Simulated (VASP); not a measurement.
# Si12CN16 (a cell with a defect) in VASP: notebook, part 2 of 2

VASP 6.6.1.

**3. Single point, r2SCAN**

Contents of POSCAR:

```
Si12CN16
1.0
    7.6633883300      0.0000000000      0.0000000000
   -3.8316941700      6.6366889800      0.0000000000
    0.0000000000      0.0000000000      5.8522780000
Si N C
12 16 1
Direct
    0.2345554500      0.8244937700      0.3754231700
    0.4047882900      0.2276364800      0.1244777000
    0.8263430100      0.5929909200      0.1278042700
    0.1784902800      0.4078810200      0.3742881700
    0.5928969600      0.7623739000      0.3774594500
    0.7602827600      0.1711101500      0.1439505500
    0.2313179400      0.8156922300      0.8759432100
    0.4078297400      0.2281453100      0.6257835300
    0.8277506100      0.5918864600      0.6272828700
    0.1525498000      0.3646997700      0.8669771700
    0.5814848400      0.7461235800      0.8792136200
    0.7712849400      0.1766391300      0.6219514900
    0.3348850800      0.6651760800      0.3708243500
    0.6649464000      0.3303588000      0.1322510000
    0.9709700000      0.6711612200      0.3766089700
    0.3083813200      0.9669312500      0.1235147100
    0.6614293900      0.6869933100      0.1299699000
    0.3260164800      0.2930544400      0.3755684600
    0.0236684100      0.3366714800      0.1307825500
    0.6916776100      0.0221905600      0.3839108000
    0.3256381600      0.6521664000      0.8713961000
    0.6675560700      0.3304400000      0.6276134100
    0.9683048100      0.6658311400      0.8779426100
    0.3034426900      0.9666921300      0.6284380500
    0.6711945900      0.6970106500      0.6268869600
    0.3525822600      0.3142726700      0.8735178000
    0.0280837900      0.3398208200      0.6091497000
    0.7355787200      0.0345165200      0.8828908200
   -0.0390724400      0.0906465500     -0.0282565900
```

Contents of INCAR.step1:

```
SYSTEM = Si12CN16
PREC     = Accurate       ! precision mode
ENCUT    = 520            ! plane-wave cutoff, eV
ISMEAR   = -1             ! smearing method
SIGMA    = 0.01           ! smearing width, eV
LREAL    = Auto         
LASPH    = .TRUE.         ! aspherical terms in the spheres
NELM     = 100            ! most SCF steps
NBANDS   = 86             ! bands
GGA      = PE             ! functional
ALGO     = Normal         ! electronic algorithm
EDIFF    = 1E-4           ! SCF threshold, eV
LWAVE    = .TRUE.         ! write WAVECAR
LCHARG   = .FALSE.        ! write CHGCAR
```

Contents of INCAR.step2:

```
SYSTEM = Si12CN16
PREC     = Accurate       ! precision mode
ENCUT    = 520            ! plane-wave cutoff, eV
EDIFF    = 1E-6           ! SCF threshold, eV
ISMEAR   = -1             ! smearing method
SIGMA    = 0.01           ! smearing width, eV
LREAL    = Auto         
LASPH    = .TRUE.         ! aspherical terms in the spheres
NELM     = 100            ! most SCF steps
ALGO     = Normal         ! electronic algorithm
ISIF     = 2              ! what is computed and relaxed
LWAVE    = .FALSE.        ! write WAVECAR
LCHARG   = .FALSE.        ! write CHGCAR
METAGGA  = R2SCAN         ! meta-GGA
LMIXTAU  = .TRUE.       
NBANDS   = 86             ! bands
ISTART   = 1
```

Contents of KPOINTS:

```
Automatic mesh
0
Gamma
  1 1 1
  0.25 0.25 0.25
```

Potentials or basis: VASP PAW PBE potentials, release 64 (Si, N, C).

Started as:

```sh
cat potpaw_PBE.64/Si/POTCAR potpaw_PBE.64/N/POTCAR potpaw_PBE.64/C/POTCAR > POTCAR
cp INCAR.step1 INCAR
mpirun -np 1 vasp_std > vasp.out
cp INCAR.step2 INCAR
mpirun -np 1 vasp_std > vasp.out
```

Wall time 12 min (1 thread of Intel Xeon Platinum 8259CL at 2.50GHz (Skylake/Cascade Lake), shared host); peak memory 0.51 GiB.

Results (log left out):

* Free energy: -290.7720 eV
* Pressure: -3.4 GPa
* Largest force: 0.316 eV/Å
* Band gap on the k mesh: 2.53 eV

Forces in eV/Å, atoms in the order of the input:
```
Si  -0.129 -0.150  0.007
Si   0.006  0.092 -0.044
Si  -0.020 -0.001 -0.025
Si  -0.056  0.019 -0.011
Si   0.004 -0.067  0.026
Si   0.094  0.183  0.014
Si  -0.160 -0.127  0.043
Si   0.003  0.097  0.030
Si  -0.013  0.015  0.039
Si   0.061  0.046 -0.023
Si   0.084 -0.108  0.001
Si   0.143  0.173 -0.113
N   -0.020 -0.016  0.088
N    0.082 -0.057 -0.055
N    0.090  0.045 -0.041
N    0.026 -0.141 -0.030
N   -0.091  0.029 -0.007
N    0.072 -0.012 -0.073
N   -0.025 -0.170  0.082
N   -0.039  0.217  0.018
N    0.019  0.182  0.066
N    0.018 -0.033 -0.091
N    0.047  0.052 -0.072
N    0.026 -0.150 -0.035
N   -0.109  0.011  0.043
N    0.047 -0.184 -0.021
N   -0.009 -0.149  0.112
N   -0.281  0.117  0.086
C    0.131  0.089 -0.013
```

Stress tensor (GPa, compression positive):
```
-1.50 -0.70 -1.13
-0.70 -7.10 -0.97
-1.13 -0.97 -1.63
```

Levels at points of the mesh, in eV from the valence-band top:
```tsv
k point	band 62	band 63	band 64	band 65	band 66	band 67	band 68	band 69	band 70	band 71
(0.25, 0.25, 0.25)	-2.26	-2.12	-1.72	-1.63	-0.05	2.58	3.83	4.19	4.42	4.70
```

Caveat: the k points lie up to 1.07 Å⁻¹ apart; the PAW data sets were made with another functional, which shifts forces and pressure a little.

**4. Single point, r2SCAN**

Contents of POSCAR:

```
Si12CN16
1.0
    7.6633883300      0.0000000000      0.0000000000
   -3.8316941700      6.6366889800      0.0000000000
    0.0000000000      0.0000000000      5.8522780000
Si N C
12 16 1
Direct
    0.2341434000      0.8242998900      0.3781775100
    0.4073304600      0.2276333500      0.1306951100
    0.8269957600      0.5915973700      0.1282625100
    0.1779175400      0.4072997800      0.3779861900
    0.5919986700      0.7619092200      0.3738528000
    0.7713482000      0.1763845800      0.1317508600
    0.2305689800      0.8151355700      0.8772280900
    0.4041471900      0.2273244600      0.6320376900
    0.8257836700      0.5929696700      0.6277292000
    0.1523216600      0.3640812100      0.8851601800
    0.5805324300      0.7448924000      0.8717855700
    0.7593347300      0.1710921400      0.6097206900
    0.3340983600      0.6648395400      0.3763509300
    0.6668268900      0.3299012600      0.1319715600
    0.9706000700      0.6707519200      0.3792183200
    0.3027931800      0.9660103100      0.1255799000
    0.6701557300      0.6964146800      0.1249375600
    0.3255739700      0.2925967500      0.3806707000
    0.0278434400      0.3398932600      0.1425254900
    0.6911603700      0.0220001400      0.3694682600
    0.3247046200      0.6515126700      0.8751526300
    0.6645399100      0.3300417900      0.6275359400
    0.9675172300      0.6654735300      0.8776946800
    0.3089791600      0.9668410900      0.6309263500
    0.6594103800      0.6851376000      0.6214003800
    0.3527885200      0.3143571300      0.8828177000
    0.0230587300      0.3344387700      0.6210534200
    0.7380362700      0.0340934200      0.8688450600
   -0.0380868900      0.0893114900     -0.2168884400
```

Contents of INCAR.step1:

```
ALGO = Normal
EDIFF = 1E-4
ENCUT = 520
GGA = PE
ISMEAR = -1
LASPH = T
LCHARG = F
LREAL = Auto
LWAVE = T
NBANDS = 86
NELM = 100
PREC = Accurate
SIGMA = 0.01
```

Contents of INCAR.step2:

```
ALGO = Normal
EDIFF = 1E-6
ENCUT = 520
ISIF = 2
ISMEAR = -1
ISTART = 1
LASPH = T
LCHARG = T
LELF = T
LMIXTAU = T
LREAL = Auto
LVHAR = T
LWAVE = F
METAGGA = R2SCAN
NBANDS = 86
NELM = 100
PREC = Accurate
SIGMA = 0.01
```

KPOINTS is that of step 3.

Started as:

```sh
cat potpaw_PBE.64/Si/POTCAR potpaw_PBE.64/N/POTCAR potpaw_PBE.64/C/POTCAR > POTCAR
cp INCAR.step1 INCAR
mpirun -np 1 vasp_std > vasp.out
cp INCAR.step2 INCAR
mpirun -np 1 vasp_std > vasp.out
```

It took 15 min on 1 thread of Intel Xeon Platinum 8259CL at 2.50GHz (Skylake/Cascade Lake), shared host; peak memory 0.5 GiB.

The run converged. Its results:

| Item | Value |
| --- | --- |
| Free energy | -290.7660 eV |
| Pressure | -3.4 GPa |
| Largest force | 0.409 eV/Å |
| Band gap on the k mesh | 2.51 eV |

Forces on the atoms (eV/Å):
```
Si  -0.119 -0.163  0.039
Si  -0.013  0.074 -0.074
Si   0.014 -0.014 -0.033
Si  -0.084  0.028  0.012
Si  -0.011 -0.055  0.021
Si   0.107  0.170  0.028
Si  -0.147 -0.120  0.037
Si   0.046  0.102  0.001
Si  -0.016 -0.044 -0.010
Si   0.029 -0.008  0.017
Si   0.068 -0.058  0.038
Si   0.193  0.188 -0.017
N    0.013 -0.043  0.101
N    0.101 -0.009 -0.062
N    0.036  0.050 -0.048
N    0.016 -0.101 -0.012
N   -0.078  0.017 -0.002
N    0.066 -0.020 -0.027
N    0.017 -0.146  0.003
N   -0.001  0.173  0.018
N    0.037  0.180  0.154
N    0.050 -0.039 -0.102
N    0.055  0.060 -0.001
N   -0.007 -0.176 -0.064
N   -0.025  0.073  0.028
N    0.035 -0.177 -0.006
N   -0.079 -0.125 -0.105
N   -0.392  0.104  0.050
C    0.091  0.081  0.013
```

Stress tensor (GPa, compression positive):
```
-1.42 -0.70  0.84
-0.70 -7.19  0.73
 0.84  0.73 -1.63
```

Levels at points of the mesh, in eV from the valence-band top:
```tsv
k point	band 63	band 64	band 65	band 66	band 67	band 68	band 69	band 70
(0.25, 0.25, 0.25)	-2.17	-1.76	-1.65	-0.08	2.54	3.84	4.13	4.42
```

Caveat: the k points lie up to 1.07 Å⁻¹ apart; the PAW data sets were made with another functional, which shifts forces and pressure a little.

**5. The runs side by side**

```tsv
level	cell	gap on the mesh (eV)	pressure (GPa)	largest force (eV/Å)
PBE	as given, atomic positions A	2.09	2.1	0.20
r2SCAN	as given, atomic positions B	2.53	-3.4	0.32
r2SCAN	as given, atomic positions A	2.51	-3.4	0.41
```

Alike in all rows: task single point; potentials or basis VASP PAW PBE potentials, release 64 (Si, N, C); no spin polarisation; k mesh 1 × 1 × 1, shifted; cutoff (eV) 520; smearing fermi-dirac 0.01 eV.

Caveats: all runs use coarse meshes; the PAW data sets were made with another functional, which shifts forces and pressure a little (at least some runs).

Absolute energies hang on the potentials; compare differences alone.
